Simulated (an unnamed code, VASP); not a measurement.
## ZnGaAsSe in two plane-wave programs

Aim: how closely do two programs agree when they are given the same cell, functional and k mesh? The cell is taken from a series of runs on this material, whose earlier steps may have relaxed, scaled, displaced or heated it; both programs get it as it stands.

Program: the unnamed code. Level of theory: plane waves, with VASP 6.6.1 beside it; PBEsol with D3(BJ). Results are calculated unless marked as measured.

## 1. Set-up

It takes space group R3m (No. 160, trigonal). The conventional cell has a = 3.949 Å, b = 3.949 Å, c = 19.430 Å, α = 90.00°, β = 90.00°, γ = 120.00°. Zn has 1 As at 2.40 Å and 3 Se at 2.44 Å nearest. Nearest to Ga lie 3 As at 2.41 Å and 1 Se at 2.45 Å. Nearest to As lie 1 Zn at 2.40 Å and 3 Ga at 2.41 Å. Se has 3 Zn at 2.44 Å and 1 Ga at 2.45 Å nearest. Farther neighbours and most contacts between anions are not listed.

Structure file:

```cif
data_structure
_symmetry_space_group_name_H-M 'R3m:H'
_symmetry_Int_Tables_number 160
_cell_length_a 3.9495
_cell_length_b 3.9495
_cell_length_c 19.4298
_cell_angle_alpha 90.000
_cell_angle_beta 90.000
_cell_angle_gamma 120.000
_cell_volume 262.47
loop_
_atom_site_label
_atom_site_type_symbol
_atom_site_symmetry_multiplicity
_atom_site_Wyckoff_symbol
_atom_site_fract_x
_atom_site_fract_y
_atom_site_fract_z
_atom_site_occupancy
Zn1 Zn 3 a 0.66667 0.33333 0.33145 1
Ga1 Ga 3 a 0.33333 0.66667 0.16813 1
As1 As 3 a 0.66667 0.33333 0.20812 1
Se1 Se 3 a 0.33333 0.66667 0.04229 1
```

## 2. VASP: relaxation of cell and atoms, PBEsol with D3(BJ)

The relaxed volume is the usual yardstick between codes: in a stiff, nearly cubic crystal its relative difference is about their pressure difference at one cell divided by the bulk modulus.

Lines of VASP's logs that name or quote its potential files are left out.

INCAR

```
SYSTEM = ZnGaAsSe
PREC = Accurate
ENCUT = 500
EDIFF = 1E-07
NELM = 120
ISMEAR = 0
SIGMA = 0.01
LREAL = .FALSE.
ALGO = Normal
GGA = PS
IVDW = 12
NBANDS = 24
LORBIT = 11
LWAVE = .FALSE.
LCHARG = .FALSE.
ISIF = 3
IBRION = 2
NSW = 80
EDIFFG = -0.005
LASPH = .TRUE.
GGA_COMPAT = .FALSE.
NELMIN = 4
EFERMI = MIDGAP
KPAR = 2
```

POSCAR

```
ZnGaAsSe
1.0
    1.9747260000      1.1401080000      6.4765950000
   -1.9747260000      1.1401080000      6.4765950000
    0.0000000000     -2.2802160000      6.4765950000
Zn Ga As Se
1 1 1 1
Direct
    0.9981179411      0.9981179411      0.9981179411
    0.5014677208      0.5014677208      0.5014677208
    0.8747886814      0.8747886814      0.8747886814
    0.3756244858      0.3756244858      0.3756244858
```

KPOINTS

```
Automatic mesh
0
Gamma
12 12 12
0 0 0
```

Potentials, in the order of the species: Zn, Ga_d, As and Se (PBE family, release 64).

Run with:

```console
$ mpirun -np 2 vasp_std
```

Numbers of over 12 decimals in the logs are rounded to 6 here.

Log:

```text
[banner, memory and clock lines left out]
running    2 mpi-ranks, on    1 nodes
 distrk:  each k-point on    1 cores,    2 groups
 distr:  one band on    1 cores,    1 groups

 POSCAR found type information on POSCAR ZnGaAsSe
 POSCAR found :  4 types and       4 ions
|                                                                             |
|               ----> ADVICE to this user running VASP <----                  |
|                                                                             |
|     You enforced a specific xc type in the INCAR file but a different       |
|     [... a line on the potential file left out ...]
|     I HOPE YOU KNOW WHAT YOU ARE DOING!                                     |
|                                                                             |

 LDA part: xc-table for (Slater+PW92), standard interpolation
 POSCAR, INCAR and KPOINTS ok, starting setup
 FFT: planning ... GRIDC
 FFT: planning ... GRID_SOFT
 FFT: planning ... GRID
 WAVECAR not read
 entering main loop
       N       E                     dE             d eps       ncg     rms          rms(c)
DAV:   1     0.232593519380E+03    0.23259E+03   -0.17046E+04  9080   0.192E+03
DAV:   2     0.796961367672E+01   -0.22462E+03   -0.21792E+03  9800   0.414E+02
DAV:   3    -0.158033495610E+02   -0.23773E+02   -0.23611E+02 11304   0.118E+02
DAV:   4    -0.163661032492E+02   -0.56275E+00   -0.56247E+00 10760   0.200E+01
DAV:   5    -0.163746457346E+02   -0.85425E-02   -0.85394E-02 11456   0.217E+00    0.578E+00
DAV:   6    -0.158207974954E+02    0.55385E+00   -0.13540E+00 13592   0.340E+01    0.432E+00
DAV:   7    -0.157671682476E+02    0.53629E-01   -0.71089E-01 11864   0.567E+00    0.161E+00
DAV:   8    -0.157616044073E+02    0.55638E-02   -0.39573E-02 12592   0.200E+00    0.536E-01
DAV:   9    -0.157612055523E+02    0.39886E-03   -0.72399E-03 12696   0.704E-01    0.103E-01
DAV:  10    -0.157612568843E+02   -0.51332E-04   -0.76744E-04 10672   0.340E-01    0.567E-02
DAV:  11    -0.157613248574E+02   -0.67973E-04   -0.22552E-04 11192   0.141E-01    0.210E-02
DAV:  12    -0.157613232284E+02    0.16290E-05   -0.31378E-05 11304   0.854E-02    0.120E-02
DAV:  13    -0.157613236185E+02   -0.39004E-06   -0.90109E-06 12080   0.212E-02    0.397E-03
DAV:  14    -0.157613239107E+02   -0.29224E-06   -0.18655E-06 10352   0.166E-02    0.161E-03
DAV:  15    -0.157613238805E+02    0.30239E-07   -0.26021E-07  9664   0.404E-03
   1 F= -.16971080E+02 E0= -.16971080E+02  d E =-.169711E+02
[...]
2 F= -.16971243E+02 E0= -.16971243E+02  d E =-.163067E-03
[...]
3 F= -.16971277E+02 E0= -.16971277E+02  d E =-.197204E-03
[...]
4 F= -.16971277E+02 E0= -.16971277E+02  d E =-.197124E-03
 curvature:  -0.36 expect dE=-0.302E-05 dE for cont linesearch -0.461E-06
 ZBRENT: accuracy reached
 trial: gam= 0.00000 g(F)=  0.607E-05 g(S)=  0.230E-05 ort =-0.269E-04 (trialstep = 0.944E+00)
 search vector abs. value=  0.837E-05
 bond charge predicted
       N       E                     dE             d eps       ncg     rms          rms(c)
DAV:   1    -0.157650353851E+02    0.29739E-03   -0.57602E-04 10848   0.349E-01    0.334E-02
DAV:   2    -0.157650175760E+02    0.17809E-04   -0.10101E-04 11208   0.202E-01    0.127E-02
DAV:   3    -0.157650150006E+02    0.25754E-05   -0.86040E-06 13800   0.328E-02    0.574E-03
DAV:   4    -0.157650142801E+02    0.72050E-06   -0.12492E-06 12696   0.826E-03    0.128E-03
DAV:   5    -0.157650142563E+02    0.23756E-07   -0.81115E-08  5872   0.287E-03
   5 F= -.16971281E+02 E0= -.16971281E+02  d E =-.389879E-05
 trial-energy change:   -0.000004  1 .order   -0.000003   -0.000008    0.000001
 step:   0.8635(harm=  0.8424)  dis= 0.00035  next Energy=   -16.971281 (dE=-0.394E-05)
 reached required accuracy - stopping structural energy minimisation
```

From OUTCAR (step 2):

```text
ion  position               nearest neighbor table
   1  0.998  0.998  0.998-   3 2.40   4 2.44   4 2.44   4 2.44
   2  0.501  0.501  0.501-   3 2.41   3 2.41   3 2.41   4 2.45
   3  0.875  0.875  0.875-   1 2.40   2 2.41   2 2.41   2 2.41
   4  0.376  0.376  0.376-   1 2.44   1 2.44   1 2.44   2 2.45

  LATTYP: Found a trigonal (rhomboedric) cell.
 ALAT       =     6.8662705904
 COS(alpha) =     0.8345747287

 Subroutine GETGRP returns: Found  6 space group operations
 (whereof  6 operations were pure point group operations)

The static configuration has the point symmetry C_3v.

 Found    189 irreducible k-points:

   k-points           NKPTS =    189   k-points in BZ     NKDIM =    189   number of bands    NBANDS=     24

   dimension x,y,z NGX =    50 NGY =   50 NGZ =   50
   dimension x,y,z NGXF=   100 NGYF=  100 NGZF=  100

   ENCUT  =  500.0 eV  36.75 Ry    6.06 a.u.  12.52 12.52 12.52*2*pi/ulx,y,z

   NELECT =      36.0000    total number of electrons

 k-points in reciprocal lattice and weights: Automatic mesh
   0.00000000  0.00000000  0.00000000       0.001
   0.08333333  0.00000000  0.00000000       0.003
   0.16666667  0.00000000  0.00000000       0.003
   0.25000000  0.00000000  0.00000000       0.003
   0.33333333  0.00000000  0.00000000       0.003
   0.41666667  0.00000000  0.00000000       0.003
   0.50000000  0.00000000  0.00000000       0.002
   0.08333333  0.08333333  0.00000000       0.003
   0.16666667  0.08333333  0.00000000       0.007
[...]
-0.41666667  0.50000000  0.41666667       0.003
   0.50000000  0.50000000  0.50000000       0.001

 Edisp (eV)   -1.20594

 average (electrostatic) potential at core
       1 -35.9267       2 -66.8320       3 -50.6063       4 -55.0503

 E-fermi :   3.5123

 k-point     1 :       0.0000    0.0000    0.0000
  band No.  band energies     occupation
    ...
     14       1.7442      2.00000
     15       1.7442      2.00000
     16       2.9169      2.00000
     17       3.0602      2.00000
     18       3.0602      2.00000
     19       3.9643      0.00000
     20       4.6880      0.00000
     21       7.4416      0.00000
     22       7.4416      0.00000
     23       7.5192      0.00000
    ...

 k-point     2 :       0.0833    0.0000    0.0000
  band No.  band energies     occupation
    ...
     14       1.2609      2.00000
     15       1.6602      2.00000
     16       2.1340      2.00000
     17       2.8082      2.00000
     18       2.8845      2.00000
     19       4.7145      0.00000
     20       5.2142      0.00000
     21       7.2956      0.00000
     22       7.7107      0.00000
     23       7.7233      0.00000
    ...

 k-point     3 :       0.1667    0.0000    0.0000
  band No.  band energies     occupation
    ...
     14       0.3339      2.00000
     15       0.9060      2.00000
     16       1.4490      2.00000
     17       2.4741      2.00000
     18       2.4855      2.00000
     19       5.5116      0.00000
     20       5.8964      0.00000
     21       7.1205      0.00000
     22       8.1258      0.00000
     23       8.3674      0.00000
    ...

 Edisp (eV)   -1.20627

  Total       0.01300     0.01300     0.01514     0.00000     0.00000     0.00000
  in kB       0.23729     0.23729     0.27639     0.00000     0.00000     0.00000
  external pressure =        0.25 kB  Pullay stress =        0.00 kB

  energy-cutoff  :      500.00
  volume of cell :       87.75
      direct lattice vectors                 reciprocal lattice vectors
     1.976659558  1.141224339  6.482917502     0.252952006  0.146041984  0.051417180
    -1.976659558  1.141224339  6.482917502    -0.252952006  0.146041984  0.051417180
    -0.000000000 -2.282448677  6.482917502     0.000000000 -0.292083968  0.051417180

 POSITION                                       TOTAL-FORCE (eV/Angst)
 -----------------------------------------------------------------------------------
     -0.00000      0.00000     19.41197         0.000000     -0.000000     -0.002659
     -0.00000      0.00000      9.75294        -0.000000     -0.000000      0.001247
     -0.00000      0.00000     17.01288         0.000000      0.000000     -0.002610
     -0.00000      0.00000      7.30625        -0.000000      0.000000      0.004022
 -----------------------------------------------------------------------------------
    total drift:                                0.000000     -0.000072      0.001125

  FREE ENERGIE OF THE ION-ELECTRON SYSTEM (eV)
  ---------------------------------------------------
  free  energy   TOTEN  =       -16.9712811235 eV

  energy  without entropy=      -16.9712811235  energy(sigma->0) =      -16.97128112

 reached required accuracy - stopping structural energy minimisation

 total charge
# of ion       s       p       d       tot
------------------------------------------
    1        0.562   0.489   9.776  10.826
    2        0.883   0.810  10.008  11.701
    3        1.207   1.622   0.032   2.861
    4        1.442   2.420   0.035   3.898
--------------------------------------------------
tot          4.094   5.341  19.851  29.286

[... 3 further parts left out ...]
```

CONTCAR:

```
ZnGaAsSe
   1.00000000000000
     1.9766595581928099    1.1412243386171903    6.4829175019843994
    -1.9766595581928099    1.1412243386171903    6.4829175019843994
    -0.0000000000000000   -2.2824486772343806    6.4829175019843994
  Zn              Ga              As              Se
     1     1     1     1
Direct
     0.9981085654084071    0.9981085654084071    0.9981085654084071
     0.5014688373899758    0.5014688373899758    0.5014688373899758
     0.8747544291338806    0.8747544291338806    0.8747544291338806
     0.3756669971677373    0.3756669971677373    0.3756669971677373
```

The run keeps the 6 symmetry operations of its start, so it cannot find a distortion of lower symmetry.

(Continued in part 2 of 2.)

[Lines on the potential files, build, host, timing and source positions are cut from VASP's logs without a mark.]

[Logs are printed without paths, hosts, clocks, repeated set-up lines and the standing remarks that a program may print on its own settings, such as how far it seeks lower states.]

[Hosts, paths, dates, database ids (printed as entryN), source tags and the programs' standing remarks are cut or masked in the printed files.]

[VASP runs that did not converge can be left out without a line of their own.]
